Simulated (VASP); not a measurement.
# BaPtO3 (P1) in VASP: further runs

The runs below take BaPtO3 through single point, with PBEsol.

Program: VASP 6.6.1. These are calculated values, not measurements. Logs are shortened: lines on timing, memory, paths and dates and some standing lists are left out, and cuts for length are marked.

### 1 The cell of the first run

The typed cell holds 5 atoms: a = 4.154 Å, b = 4.157 Å, c = 4.073 Å, α = 91.54°, β = 89.84°, γ = 88.21°.

### 2 Single point, PBEsol

Contents of INCAR:

```
SYSTEM = BaPtO3
ALGO     = Normal         ! electronic algorithm
EDIFF    = 1E-6           ! SCF threshold, eV
ENCUT    = 700            ! plane-wave cutoff, eV
GGA      = PS             ! functional
GGA_COMPAT= .False.      
ISIF     = 2              ! what is computed and relaxed
ISMEAR   = 0              ! smearing method
LASPH    = .True.         ! aspherical terms in the spheres
LCHARG   = .True.         ! write CHGCAR
LELF     = .True.         ! ELF
LREAL    = .False.        ! projectors in reciprocal space
LVHAR    = .True.       
LWAVE    = .False.        ! write WAVECAR
NBANDS   = 31             ! bands
NELM     = 120            ! most SCF steps
PREC     = Accurate       ! precision mode
SIGMA    = 0.15           ! smearing width, eV
```

Contents of KPOINTS:

```
k-points
0
Gamma
  4 4 4
  0 0 0
```

Contents of POSCAR:

```
BaPtO3
1.0
    4.1538600000      0.0648000000      0.0063100000
    0.0648000000      4.1556500000     -0.0551900000
    0.0063100000     -0.0551900000      4.0721700000
Ba Pt O
1 1 3
Direct
    0.0053600000      0.0159100000      0.0123800000
    0.5127600000      0.4963800000      0.5014100000
    0.4944400000      0.4849800000      0.0550700000
    0.5707400000      0.9975600000      0.5097900000
    0.0130660038      0.5045088023      0.4994421205
```

Potentials or basis: VASP PAW PBE potentials, release 64 (Ba_sv, Pt_sv_GW, O).

Run with:

```bash
$ cat potpaw_PBE.64/Ba_sv/POTCAR potpaw_PBE.64/Pt_sv_GW/POTCAR potpaw_PBE.64/O/POTCAR > POTCAR
$ mpirun -np 1 vasp_std > vasp.out
```

OUTCAR:

```text
SYSTEM = BaPtO3
   EDIFF = 1E-6
   ENCUT = 700
   GGA = PS
   ISIF = 2
   ISMEAR = 0
   LASPH = .True.
   LREAL = .False.
   NELM = 120
   PREC = Accurate

 ion  position               nearest neighbor table
   1  0.005  0.016  0.012-   4 2.71   4 2.73   5 2.80   3 2.84   3 2.86   5 2.94   5 2.95   5 2.95
                             3 2.96   4 3.11   4 3.11   3 3.12   2 3.41   2 3.53   2 3.54   2 3.59
   2  0.513  0.496  0.501-   3 1.82   5 2.08   5 2.08   4 2.08   4 2.10   3 2.26   1 3.41   1 3.53
                             1 3.54   1 3.59   1 3.61   1 3.64   1 3.64   1 3.65
   3  0.494  0.485  0.055-   2 1.82   2 2.26   1 2.84   1 2.86   1 2.96   1 3.12
   4  0.571  0.998  0.510-   2 2.08   2 2.10   1 2.71   1 2.73   1 3.11   1 3.11
   5  0.013  0.505  0.499-   2 2.08   2 2.08   1 2.80   1 2.94   1 2.95   1 2.95

  LATTYP: Found a triclinic cell.
 ALAT       =     7.1684464700
 B/A-ratio  =     0.5795356382
 C/A-ratio  =     0.5681215424
 COS(alpha) =     0.0028565691
 COS(beta)  =     0.5542366119
 COS(gamma) =     0.5992277284

  Lattice vectors:

 A1 = (  -4.2249700000,  -4.1652600000,  -4.0232900000)
 A2 = (  -4.1538600000,  -0.0648000000,  -0.0063100000)
 A3 = (  -0.0063100000,   0.0551900000,  -4.0721700000)

Analysis of symmetry for initial positions (statically):
=====================================================================
 Subroutine PRICEL returns:
 Original cell was already a primitive cell.

 Routine SETGRP: Setting up the symmetry group for a
 triclinic supercell.

 Subroutine GETGRP returns: Found  1 space group operations
 (whereof  1 operations were pure point group operations)
 out of a pool of  2 trial point group operations.

The static configuration has the point symmetry C_1 .

Analysis of symmetry for dynamics (positions and initial velocities):
=====================================================================
 Subroutine PRICEL returns:
 Original cell was already a primitive cell.

 Routine SETGRP: Setting up the symmetry group for a
 triclinic supercell.

 Subroutine GETGRP returns: Found  1 space group operations
 (whereof  1 operations were pure point group operations)
 out of a pool of  2 trial point group operations.

The dynamic configuration has the point symmetry C_1 .

 Subroutine INISYM returns: Found  1 space group operations
 (whereof  1 operations are pure point group operations),
 and found     1 'primitive' translations

----------------------------------------------------------------------------------------

                                     Primitive cell

  volume of cell :      70.2638

  direct lattice vectors                    reciprocal lattice vectors
     4.153860000  0.064800000  0.006310000     0.240799246 -0.003760470 -0.000424094
     0.064800000  4.155650000 -0.055190000    -0.003760470  0.240738289  0.003268546
     0.006310000 -0.055190000  4.072170000    -0.000424094  0.003268546  0.245614271

  length of vectors
     4.154370200  4.156521611  4.072548865     0.240828980  0.240789842  0.245636385

  position of ions in fractional coordinates (direct lattice)
     0.005360000  0.015910000  0.012380000
     0.512760000  0.496380000  0.501410000
     0.494440000  0.484980000  0.055070000
     0.570740000  0.997560000  0.509790000
     0.013066004  0.504508802  0.499442120

  ion indices of the primitive-cell ions
   primitive index   ion index
                 1           1
                 2           2
                 3           3
                 4           4
                 5           5

----------------------------------------------------------------------------------------

 KPOINTS: k-points

Automatic generation of k-mesh.
 Grid dimensions read from file:
 generate k-points for:    4    4    4

 Generating k-lattice:

  Cartesian coordinates                     Fractional coordinates (reciprocal lattice)
     0.060199811 -0.000940117 -0.000106024     0.250000000 -0.000000000 -0.000000000
    -0.000940117  0.060184572  0.000817136     0.000000000  0.250000000  0.000000000
    -0.000106024  0.000817136  0.061403568     0.000000000  0.000000000  0.250000000

  Length of vectors
     0.060207245  0.060197461  0.061409096

  Shift w.r.t. Gamma in fractional coordinates (k-lattice)
     0.000000000  0.000000000  0.000000000

 Subroutine IBZKPT returns following result:
 ===========================================

 Found     36 irreducible k-points:

 Following reciprocal coordinates:
            Coordinates               Weight
  0.000000  0.000000  0.000000      1.000000
  0.250000  0.000000  0.000000      2.000000
  0.500000  0.000000  0.000000      1.000000
 -0.000000  0.250000  0.000000      2.000000
  0.250000  0.250000 -0.000000      2.000000
  0.500000  0.250000 -0.000000      2.000000
[... 16 lines left out ...]
  0.000000 -0.250000  0.250000      2.000000
  0.250000 -0.250000  0.250000      2.000000
 [... further k-points ...]
   k-points           NKPTS =     36   k-points in BZ     NKDIM =     36   number of bands    NBANDS=     31
   number of dos      NEDOS =    301   number of ions     NIONS =      5
   total plane-waves  NPLWV =  46656
   dimension x,y,z NGX =    36 NGY =   36 NGZ =   36
   dimension x,y,z NGXF=    72 NGYF=   72 NGZF=   72
   ions per type =               1   1   3
   NGX,Y,Z   is equivalent  to a cutoff of  14.41, 14.40, 14.70 a.u.
   NGXF,Y,Z  is equivalent  to a cutoff of  28.81, 28.80, 29.39 a.u.
 SYSTEM =  BaPtO3
   PREC   = accura    normal or accurate (medium, high low for compatibility)
   ISTART =      0    job   : 0-new  1-cont  2-samecut
   ICHARG =      2    charge: 1-file 2-atom 10-const
   ISPIN  =      1    spin polarized calculation?
   LNONCOLLINEAR =      F non collinear calculations
   LSORBIT =      F    spin-orbit coupling
   LASPH  =      T    aspherical Exc in radial PAW
   ENCUT  =  700.0 eV  51.45 Ry    7.17 a.u.   8.96  8.97  8.79*2*pi/ulx,y,z
   NELM   =    120;   NELMIN=  2; NELMDL= -5     # of ELM steps
   EDIFF  = 0.1E-05   stopping-criterion for ELM
   LREAL  =      F    real-space projection
   EDIFFG = 0.1E-04   stopping-criterion for IOM
   NSW    =      0    number of steps for IOM
   IBRION =     -1    ionic relax: 0-MD 1-quasi-New 2-CG
   NFREE  =      0    steps in history (QN), initial steepest desc. (CG)
   ISIF   =      2    stress and relaxation
   ISYM   =      2    0-nonsym 1-usesym 2-fastsym
   POTIM  = 0.5000    time-step for ionic-motion
   TEBEG  =    0.0;   TEEND  =   0.0 temperature during run
   PSTRESS=    0.0 pullay stress
   NELECT =      46.0000    total number of electrons
   NUPDOWN=      -1.0000    fix difference up-down
   EMIN   =  10.00;   EMAX   =-10.00  energy-range for DOS
   EFERMI =   0.00;   METHOD = LEGACY
   ISMEAR =     0;   SIGMA  =   0.15  broadening in eV -4-tet -1-fermi 0-gaus
   EFERMI_NEDOS =   21; number of points for ismear=-14 and -15
   IALGO  =     38    algorithm
   IMIX   =      4    mixing-type and parameters
     AMIX     =   0.40;   BMIX     =  1.00
     AMIX_MAG =   1.60;   BMIX_MAG =  1.00
  volume/ion in A,a.u.               =      14.05        94.83
  Fermi-wavevector in a.u.,A,eV,Ry     =   1.421511  2.686266 27.493208  2.020694
  Thomas-Fermi vector in A             =   2.542313
   LORBIT       =      0    0 simple, 1 ext, 2 COOP (PROOUT), +10 PAW based schemes
   GGA     = PS    functional components
   LHFCALC =     F    Hartree Fock is set to
   AEXX    =    0.0000 exact exchange contribution
   IVDW    =     0    specifies the selected vdW correction
   LEPSILON=     F    determine dielectric tensor
   LRPA    =     F    only Hartree local field effects (RPA)
 non-spin polarized calculation
 Gauss-broadening in eV      SIGMA  =   0.15
  energy-cutoff  :      700.00
  volume of cell :       70.26
 maximum number of plane-waves:      2974
   NGX = 17   NGY = 17   NGZ = 17

 number of electron      45.9999997 magnetization

 Free energy of the ion-electron system (eV)
  ---------------------------------------------------
  ext. energy  EPLUGINS =         0.00000000
  ---------------------------------------------------
  free energy    TOTEN  =       -31.24433264 eV

  energy without entropy =      -31.18137497  energy(sigma->0) =      -31.21285380

 E-fermi :   4.1831     XC(G=0): -11.4552

 val. band max:        4.1650713663   @ k =   0.0000   0.0000   0.5000
 cond. band min:       4.1835323763   @ k =   0.5000  -0.2500   0.2500
 fundamental gap:      0.0184610100
 Fermi energy:         4.1831382407

 k-point     1 :       0.0000    0.0000    0.0000
  band No.  band energies     occupation
      1     -95.4471      2.00000
      2     -49.7751      2.00000
      3     -49.3962      2.00000
      4     -49.3499      2.00000
      5     -21.5905      2.00000
      6     -14.4450      2.00000
[... 23 lines left out ...]
     30      11.4342      0.00000
     31      11.5701      0.00000

 k-point     2 :       0.2500    0.0000    0.0000
  band No.  band energies     occupation
      1     -95.4471      2.00000
      2     -49.7750      2.00000
      3     -49.3963      2.00000
      4     -49.3510      2.00000
      5     -21.5521      2.00000
      6     -14.4935      2.00000
[... 23 lines left out ...]
     30      11.7436      0.00000
     31      12.0134      0.00000

 k-point     3 :       0.5000    0.0000    0.0000
  band No.  band energies     occupation
      1     -95.4471      2.00000
      2     -49.7749      2.00000
      3     -49.3964      2.00000
      4     -49.3520      2.00000
      5     -21.5129      2.00000
      6     -14.5604      2.00000
[... 23 lines left out ...]
     30      12.0286      0.00000
     31      12.5787      0.00000

 k-point     4 :      -0.0000    0.2500    0.0000
  band No.  band energies     occupation
      1     -95.4471      2.00000
      2     -49.7750      2.00000
      3     -49.3973      2.00000
      4     -49.3500      2.00000
      5     -21.5524      2.00000
      6     -14.4977      2.00000
[... 635 lines left out ...]
     30      12.5264      0.00000
     31      13.4963      0.00000

 k-point    23 :       0.0000   -0.2500    0.2500
  band No.  band energies     occupation
      1     -95.4471      2.00000
      2     -49.7767      2.00000
      3     -49.3972      2.00000
      4     -49.3499      2.00000
      5     -21.5144      2.00000
      6     -14.2217      2.00000
[... 23 lines left out ...]
     30      11.9580      0.00000
     31      12.2194      0.00000

 k-point    24 :       0.2500   -0.2500    0.2500
  band No.  band energies     occupation
      1     -95.4471      2.00000
      2     -49.7767      2.00000
      3     -49.3973      2.00000
      4     -49.3510      2.00000
      5     -21.4846      2.00000
      6     -14.1987      2.00000
[... 23 lines left out ...]
     30      12.0430      0.00000
     31      12.7407      0.00000

 [... further k-points ...]

------------------------ aborting loop because EDIFF is reached ----------------------------------------

  FORCE on cell =-STRESS in cart. coord.  units (eV):
  Direction    XX          YY          ZZ          XY          YZ          ZX
  --------------------------------------------------------------------------------------
  -------------------------------------------------------------------------------------
  Total       -0.7026115     -2.2421810      2.0425532     -0.8053596      0.7534906      0.0116521
  in kB      -16.0211723    -51.1269272     46.5749508    -18.3640672     17.1813340      0.2656957
  external PRESSURE =      -6.8577163 kB  Pullay stress =       0.0000000 kB

 VOLUME and BASIS-vectors are now :
 -----------------------------------------------------------------------------
  energy-cutoff  :      700.00
  volume of cell :       70.26
      direct lattice vectors                 reciprocal lattice vectors
     4.153860000  0.064800000  0.006310000     0.240799246 -0.003760470 -0.000424094
     0.064800000  4.155650000 -0.055190000    -0.003760470  0.240738289  0.003268546
     0.006310000 -0.055190000  4.072170000    -0.000424094  0.003268546  0.245614271

 POSITION                                       TOTAL-FORCE (eV/Angst)
 -----------------------------------------------------------------------------------
      0.02337      0.06578      0.04957         0.280353     -0.292480     -0.112103
      2.16526      2.06834      2.01767         0.254504      0.352696      3.763412
      2.08561      2.04441      0.20061        -0.097065      0.001385     -4.127298
      2.43863      4.15436      2.02450        -0.459790     -0.002660      0.157149
      0.09012      2.06984      2.00605         0.021998     -0.058940      0.318840
 -----------------------------------------------------------------------------------
    total drift:                               -0.000157     -0.000002     -0.000686

  FREE ENERGIE OF THE ION-ELECTRON SYSTEM (eV)
  ---------------------------------------------------
  free  energy   TOTEN  =       -31.2443326361 eV

  energy  without entropy=      -31.1813749729  energy(sigma->0) =      -31.21285380
```

Run time: 2.2 min. Hardware: 1 thread of AMD EPYC 7R13 (Zen 3), shared host; peak memory 0.25 GiB.

What came out:

| Property | Result |
| --- | --- |
| Free energy | -31.2443 eV |
| Pressure | -0.7 GPa |
| Largest force | 4.128 eV/Å |
| Band gap on the k mesh | zero (bands 23 and 24 overlap by 1.18 eV) |

Forces in eV/Å, atoms in the order of the input:
```
Ba   0.280 -0.292 -0.112
Pt   0.255  0.353  3.763
O   -0.097  0.001 -4.127
O   -0.460 -0.003  0.157
O    0.022 -0.059  0.319
```

Stress tensor (GPa, compression positive):
```
-1.60 -1.84  0.03
-1.84 -5.11  1.72
 0.03  1.72  4.66
```

Caveat: the k points lie up to 0.39 Å⁻¹ apart, too coarse for converged energies and pressures of a metal; the PAW data sets were made with another functional, which shifts forces and pressure a little; spin-orbit coupling is left out, which moves the levels of the heavy elements.

### 3 Single point, PBEsol

Contents of INCAR:

```
PREC = Accurate
ENCUT = 700
EDIFF = 1E-6
ISMEAR = 0
SIGMA = 0.15
LREAL = F
LASPH = T
NELM = 120
ALGO = Normal
ISIF = 2
LWAVE = F
LCHARG = F
GGA = PS
NBANDS = 31
GGA_COMPAT = F
```

Contents of KPOINTS:

```
Automatic mesh
0
Gamma
  4 4 4
```

POSCAR, as its differences from that of step 2:

```diff
@@ -12,2 +12,2 @@
     0.5707400000      0.9975600000      0.5097900000
-    0.0130660038      0.5045088023      0.4994421205
+    0.0190859849      0.5044147906      0.4994315181
```

Potentials or basis: VASP PAW PBE potentials, release 64 (Ba_sv, Pt_sv_GW, O).

Run with:

```bash
$ cat potpaw_PBE.64/Ba_sv/POTCAR potpaw_PBE.64/Pt_sv_GW/POTCAR potpaw_PBE.64/O/POTCAR > POTCAR
$ mpirun -np 1 vasp_std > vasp.out
```

Run time: 79 s. Hardware: 1 thread of AMD EPYC 9R45 (Zen 5), shared host; peak memory 0.26 GiB.

The run converged. Its results:

```yaml
Free_energy: -31.2403 eV
Pressure: -0.6 GPa
Largest_force: 4.142 eV/Å
Band_gap_on_the_k_mesh: zero (bands 23 and 24 overlap by 1.12 eV)
```

Forces in eV/Å, atoms in the order of the input:
```
Ba   0.287 -0.292 -0.112
Pt   0.555  0.357  3.769
O   -0.057  0.001 -4.141
O   -0.437 -0.012  0.158
O   -0.347 -0.053  0.327
```

Stress tensor (GPa, compression positive):
```
-1.51 -1.85 -0.08
-1.85 -5.20  1.72
-0.08  1.72  4.79
```

Levels at points of the mesh, in eV from the Fermi level:
| k point | band 21 | band 22 | band 23 | band 24 | band 25 | band 26 |
| --- | --- | --- | --- | --- | --- | --- |
| (0.00, 0.00, 0.00) | -1.82 | -1.43 | -1.07 | -0.70 | -0.30 | 3.76 |
| (0.50, 0.00, 0.00) | -1.62 | -0.54 | -0.11 | 0.02 | 1.53 | 5.71 |
| (0.00, 0.50, 0.00) | -1.75 | -0.76 | -0.34 | -0.18 | 1.31 | 5.76 |
| (0.50, 0.50, 0.00) | -0.35 | -0.26 | -0.25 | 0.26 | 4.14 | 6.18 |
| (0.00, 0.00, 0.50) | -1.59 | -0.77 | -0.05 | -0.02 | 1.36 | 5.88 |
| (0.50, 0.00, 0.50) | -0.26 | -0.11 | -0.05 | 0.13 | 4.77 | 6.17 |
| (0.00, 0.50, 0.50) | -0.47 | -0.22 | -0.18 | -0.06 | 4.40 | 6.28 |
| (0.50, 0.50, 0.50) | 0.26 | 0.41 | 0.42 | 3.83 | 4.58 | 5.17 |

Caveat: the k points lie up to 0.39 Å⁻¹ apart, too coarse for converged energies and pressures of a metal; the PAW data sets were made with another functional, which shifts forces and pressure a little; spin-orbit coupling is left out, which moves the levels of the heavy elements.

The gap in the log of VASP goes by the Fermi energy; the results here count the filled bands.